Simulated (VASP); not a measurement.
# LaSb (Fm-3m) in VASP: single point with PBEsol

Aim: the single point of LaSb with PBEsol.

All numbers are computed with VASP 6.6.1; they aren't measurements. Logs are shortened: lines on timing, memory, paths and dates and some standing lists are left out, and cuts for length are marked.

### 1 The cell of the first run

Symmetry: Fm-3m, No. 225, cubic system. The conventional cell has a = 6.490 Å, b = 6.490 Å, c = 6.490 Å, α = 90.00°, β = 90.00°, γ = 90.00°. Within 4.3 Å of La (site symmetry m-3m) lie 6 Sb at 3.25 Å. Sb (site symmetry m-3m) has 6 La at 3.25 Å within 4.3 Å.

### 2 Single point, PBEsol

The input, INCAR:

```
SYSTEM = LaSb
PREC = Accurate
ENCUT = 500
EDIFF = 1E-6
ISMEAR = -1
SIGMA = 0.0272
LREAL = .False.
LASPH = .True.
NELM = 200
ALGO = Normal
ISIF = 2
LWAVE = .False.
LCHARG = .False.
GGA = PS
NBANDS = 15
GGA_COMPAT = .False.
LMAXMIX = 6
```

The input, KPOINTS:

```
Automatic mesh
0
Gamma
  8 8 8
  0 0 0
```

The input, POSCAR:

```
LaSb
1.0
    0.0000000000      3.2450000000      3.2450000000
    3.2450000000      0.0000000000      3.2450000000
    3.2450000000      3.2450000000      0.0000000000
La Sb
1 1
Direct
    0.0000000000      0.0000000000      0.0000000000
    0.5000000000      0.5000000000      0.5000000000
```

Potentials or basis: VASP PAW PBE potentials, release 64 (La, Sb).

On the command line:

```bash
$ cat potpaw_PBE.64/La/POTCAR potpaw_PBE.64/Sb/POTCAR > POTCAR
$ mpirun -np 1 vasp_std > vasp.out
```

OUTCAR:

```text
SYSTEM = LaSb
   PREC = Accurate
   ENCUT = 500
   EDIFF = 1E-6
   ISMEAR = -1
   LREAL = .False.
   LASPH = .True.
   NELM = 200
   ISIF = 2
   GGA = PS

 ion  position               nearest neighbor table
   1  0.000  0.000  0.000-   2 3.25   2 3.25   2 3.25   2 3.25   2 3.25   2 3.25
   2  0.500  0.500  0.500-   1 3.25   1 3.25   1 3.25   1 3.25   1 3.25   1 3.25

  LATTYP: Found a face centered cubic cell.
 ALAT       =     6.4900000000

  Lattice vectors:

 A1 = (   0.0000000000,   3.2450000000,   3.2450000000)
 A2 = (   3.2450000000,   0.0000000000,   3.2450000000)
 A3 = (   3.2450000000,   3.2450000000,   0.0000000000)

Analysis of symmetry for initial positions (statically):
=====================================================================
 Subroutine PRICEL returns:
 Original cell was already a primitive cell.

 Routine SETGRP: Setting up the symmetry group for a
 face centered cubic supercell.

 Subroutine GETGRP returns: Found 48 space group operations
 (whereof 48 operations were pure point group operations)
 out of a pool of 48 trial point group operations.

The static configuration has the point symmetry O_h .

Analysis of symmetry for dynamics (positions and initial velocities):
=====================================================================
 Subroutine PRICEL returns:
 Original cell was already a primitive cell.

 Routine SETGRP: Setting up the symmetry group for a
 face centered cubic supercell.

 Subroutine GETGRP returns: Found 48 space group operations
 (whereof 48 operations were pure point group operations)
 out of a pool of 48 trial point group operations.

The dynamic configuration has the point symmetry O_h .

 Subroutine INISYM returns: Found 48 space group operations
 (whereof 48 operations are pure point group operations),
 and found     1 'primitive' translations

----------------------------------------------------------------------------------------

                                     Primitive cell

  volume of cell :      68.3399

  direct lattice vectors                    reciprocal lattice vectors
     0.000000000  3.245000000  3.245000000    -0.154083205  0.154083205  0.154083205
     3.245000000  0.000000000  3.245000000     0.154083205 -0.154083205  0.154083205
     3.245000000  3.245000000  0.000000000     0.154083205  0.154083205 -0.154083205

  length of vectors
     4.589123010  4.589123010  4.589123010     0.266879940  0.266879940  0.266879940

  position of ions in fractional coordinates (direct lattice)
     0.000000000  0.000000000  0.000000000
     0.500000000  0.500000000  0.500000000

  ion indices of the primitive-cell ions
   primitive index   ion index
                 1           1
                 2           2

----------------------------------------------------------------------------------------

 KPOINTS: Automatic mesh

Automatic generation of k-mesh.
 Grid dimensions read from file:
 generate k-points for:    8    8    8

 Generating k-lattice:

  Cartesian coordinates                     Fractional coordinates (reciprocal lattice)
    -0.019260401  0.019260401  0.019260401     0.125000000  0.000000000  0.000000000
     0.019260401 -0.019260401  0.019260401     0.000000000  0.125000000  0.000000000
     0.019260401  0.019260401 -0.019260401     0.000000000  0.000000000  0.125000000

  Length of vectors
     0.033359992  0.033359992  0.033359992

  Shift w.r.t. Gamma in fractional coordinates (k-lattice)
     0.000000000  0.000000000  0.000000000

 Subroutine IBZKPT returns following result:
 ===========================================

 Found     29 irreducible k-points:

 Following reciprocal coordinates:
            Coordinates               Weight
  0.000000  0.000000  0.000000      1.000000
  0.125000  0.000000  0.000000      8.000000
  0.250000  0.000000  0.000000      8.000000
  0.375000  0.000000  0.000000      8.000000
  0.500000  0.000000  0.000000      4.000000
  0.125000  0.125000  0.000000      6.000000
[... 16 lines left out ...]
  0.500000  0.250000  0.125000     48.000000
 -0.375000  0.250000  0.125000     24.000000
 [... further k-points ...]
   k-points           NKPTS =     29   k-points in BZ     NKDIM =     29   number of bands    NBANDS=     15
   number of dos      NEDOS =    301   number of ions     NIONS =      2
   total plane-waves  NPLWV =  46656
   dimension x,y,z NGX =    36 NGY =   36 NGZ =   36
   dimension x,y,z NGXF=    72 NGYF=   72 NGZF=   72
   ions per type =               1   1
   NGX,Y,Z   is equivalent  to a cutoff of  13.04, 13.04, 13.04 a.u.
   NGXF,Y,Z  is equivalent  to a cutoff of  26.08, 26.08, 26.08 a.u.
 SYSTEM =  LaSb
   PREC   = accura    normal or accurate (medium, high low for compatibility)
   ISTART =      0    job   : 0-new  1-cont  2-samecut
   ICHARG =      2    charge: 1-file 2-atom 10-const
   ISPIN  =      1    spin polarized calculation?
   LNONCOLLINEAR =      F non collinear calculations
   LSORBIT =      F    spin-orbit coupling
   LASPH  =      T    aspherical Exc in radial PAW
   ENCUT  =  500.0 eV  36.75 Ry    6.06 a.u.   8.37  8.37  8.37*2*pi/ulx,y,z
   NELM   =    200;   NELMIN=  2; NELMDL= -5     # of ELM steps
   EDIFF  = 0.1E-05   stopping-criterion for ELM
   LREAL  =      F    real-space projection
   EDIFFG = 0.1E-04   stopping-criterion for IOM
   NSW    =      0    number of steps for IOM
   IBRION =     -1    ionic relax: 0-MD 1-quasi-New 2-CG
   NFREE  =      0    steps in history (QN), initial steepest desc. (CG)
   ISIF   =      2    stress and relaxation
   ISYM   =      2    0-nonsym 1-usesym 2-fastsym
   POTIM  = 0.5000    time-step for ionic-motion
   TEBEG  =    0.0;   TEEND  =   0.0 temperature during run
   PSTRESS=    0.0 pullay stress
   NELECT =      16.0000    total number of electrons
   NUPDOWN=      -1.0000    fix difference up-down
   EMIN   =  10.00;   EMAX   =-10.00  energy-range for DOS
   EFERMI =   0.00;   METHOD = LEGACY
   ISMEAR =    -1;   SIGMA  =   0.03  broadening in eV -4-tet -1-fermi 0-gaus
   EFERMI_NEDOS =   21; number of points for ismear=-14 and -15
   IALGO  =     38    algorithm
   IMIX   =      4    mixing-type and parameters
     AMIX     =   0.40;   BMIX     =  1.00
     AMIX_MAG =   1.60;   BMIX_MAG =  1.00
  volume/ion in A,a.u.               =      34.17       230.59
  Fermi-wavevector in a.u.,A,eV,Ry     =   1.008998  1.906729 13.851767  1.018076
  Thomas-Fermi vector in A             =   2.141899
   LORBIT       =      0    0 simple, 1 ext, 2 COOP (PROOUT), +10 PAW based schemes
   GGA     = PS    functional components
   LHFCALC =     F    Hartree Fock is set to
   AEXX    =    0.0000 exact exchange contribution
   IVDW    =     0    specifies the selected vdW correction
   LEPSILON=     F    determine dielectric tensor
   LRPA    =     F    only Hartree local field effects (RPA)
 non-spin polarized calculation
  energy-cutoff  :      500.00
  volume of cell :       68.34
 maximum number of plane-waves:      1807
 NGX is ok and might be reduce to    36
   NGX = 17   NGY = 17   NGZ = 17

 number of electron      15.9999999 magnetization

 Free energy of the ion-electron system (eV)
  ---------------------------------------------------
  ext. energy  EPLUGINS =         0.00000000
  ---------------------------------------------------
  free energy    TOTEN  =       -12.40746588 eV

  energy without entropy =      -12.40642508  energy(sigma->0) =      -12.40694548

 E-fermi :   6.4961     XC(G=0):  -9.5330

 val. band max:        6.4926932793   @ k =   0.1250   0.1250   0.0000
 cond. band min:       6.7977524022   @ k =   0.0000   0.0000   0.0000
 fundamental gap:      0.3050591229
 Fermi energy:         6.4960503300

 k-point     1 :       0.0000    0.0000    0.0000
  band No.  band energies     occupation
      1     -25.9241      2.00000
      2      -9.5409      2.00000
      3      -9.5409      2.00000
      4      -9.5409      2.00000
      5      -2.3834      2.00000
      6       6.7978      0.00003
      7       6.7978      0.00003
      8       6.7978      0.00003
      9       7.8136      0.00000
     10       7.8136      0.00000
     11       7.8136      0.00000
     12       8.5355      0.00000
     13       8.5355      0.00000
     14       8.5911      0.00000
     15       8.9928      0.00000

 k-point     2 :       0.1250    0.0000    0.0000
  band No.  band energies     occupation
      1     -25.9213      2.00000
      2      -9.5953      2.00000
      3      -9.5429      2.00000
      4      -9.5429      2.00000
      5      -2.2159      2.00000
      6       5.9882      2.00000
      7       6.2991      1.99857
      8       6.2991      1.99857
      9       7.8943      0.00000
     10       7.9993      0.00000
     11       7.9993      0.00000
     12       8.7317      0.00000
     13       8.7412      0.00000
     14       8.7412      0.00000
     15       8.9946      0.00000

 k-point     3 :       0.2500    0.0000    0.0000
  band No.  band energies     occupation
      1     -25.9148      2.00000
      2      -9.7211      2.00000
      3      -9.5478      2.00000
      4      -9.5478      2.00000
      5      -1.7847      2.00000
      6       4.7225      2.00000
      7       5.5818      2.00000
      8       5.5818      2.00000
      9       8.0052      0.00000
     10       8.3721      0.00000
     11       8.3721      0.00000
     12       8.8600      0.00000
     13       8.8600      0.00000
     14       8.8848      0.00000
     15       8.9986      0.00000
[... 343 lines left out ...]
 k-point    23 :       0.5000    0.2500    0.1250
  band No.  band energies     occupation
      1     -25.9044      2.00000
      2      -9.7971      2.00000
      3      -9.6328      2.00000
      4      -9.5747      2.00000
      5      -1.3966      2.00000
      6       4.0112      2.00000
      7       5.1315      2.00000
      8       5.3636      2.00000
      9       8.0113      0.00000
     10       8.6788      0.00000
     11       8.7121      0.00000
     12       8.8243      0.00000
     13       8.8912      0.00000
     14       8.9447      0.00000
     15       8.9864      0.00000

 k-point    24 :      -0.3750    0.2500    0.1250
  band No.  band energies     occupation
      1     -25.9022      2.00000
      2      -9.8237      2.00000
      3      -9.6363      2.00000
      4      -9.5846      2.00000
      5      -1.2931      2.00000
      6       3.9050      2.00000
      7       5.0674      2.00000
      8       5.1552      2.00000
      9       8.3669      0.00000
     10       8.4950      0.00000
     11       8.7420      0.00000
     12       8.8496      0.00000
     13       8.8938      0.00000
     14       8.9545      0.00000
     15       8.9788      0.00000

 [... further k-points ...]
[... 5 lines left out ...]
  --------------------------------------------------------------------------------------
  -------------------------------------------------------------------------------------
  Total       -0.4214213     -0.4214213     -0.4214213      0.0000000      0.0000000     -0.0000000
  in kB       -9.8799101     -9.8799101     -9.8799101      0.0000000      0.0000000     -0.0000000
  external PRESSURE =      -9.8799101 kB  Pullay stress =       0.0000000 kB

 VOLUME and BASIS-vectors are now :
 -----------------------------------------------------------------------------
  energy-cutoff  :      500.00
  volume of cell :       68.34
      direct lattice vectors                 reciprocal lattice vectors
     0.000000000  3.245000000  3.245000000    -0.154083205  0.154083205  0.154083205
     3.245000000  0.000000000  3.245000000     0.154083205 -0.154083205  0.154083205
     3.245000000  3.245000000  0.000000000     0.154083205  0.154083205 -0.154083205

 POSITION                                       TOTAL-FORCE (eV/Angst)
 -----------------------------------------------------------------------------------
      0.00000      0.00000      0.00000        -0.000000     -0.000000     -0.000000
      3.24500      3.24500      3.24500         0.000000      0.000000      0.000000
 -----------------------------------------------------------------------------------
    total drift:                                0.000000      0.000000      0.000000

  FREE ENERGIE OF THE ION-ELECTRON SYSTEM (eV)
  ---------------------------------------------------
  free  energy   TOTEN  =       -12.4074658794 eV

  energy  without entropy=      -12.4064250755  energy(sigma->0) =      -12.40694548
```

Wall time 45 s (1 thread of AMD EPYC 7R43 (Zen 3), shared host); peak memory 0.2 GiB.

Results:

- Free energy: -12.4075 eV
- Pressure: -1.0 GPa
- Band gap on the k mesh: zero (bands 8 and 9 overlap by 0.50 eV)

Levels at points of the mesh, in eV from the Fermi level:
```
           k point  band 5  band 6  band 7  band 8  band 9  band 10  band 11  band 12
(0.00, 0.00, 0.00)   -8.88    0.30    0.30    0.30    1.32     1.32     1.32     2.04
(0.50, 0.00, 0.00)   -7.55   -3.18   -1.57   -1.57    1.95     2.21     2.21     2.41
(0.50, 0.50, 0.00)   -8.30   -1.45   -0.23   -0.20   -0.20     2.28     2.31     2.36
```

Caveat: semilocal functionals underestimate gaps, and a narrow one can read as zero; the PAW data sets were made with another functional, which shifts forces and pressure a little; spin-orbit coupling is left out, which moves the levels of the heavy elements.

The gap in the log of VASP goes by the Fermi energy; the results here count the filled bands.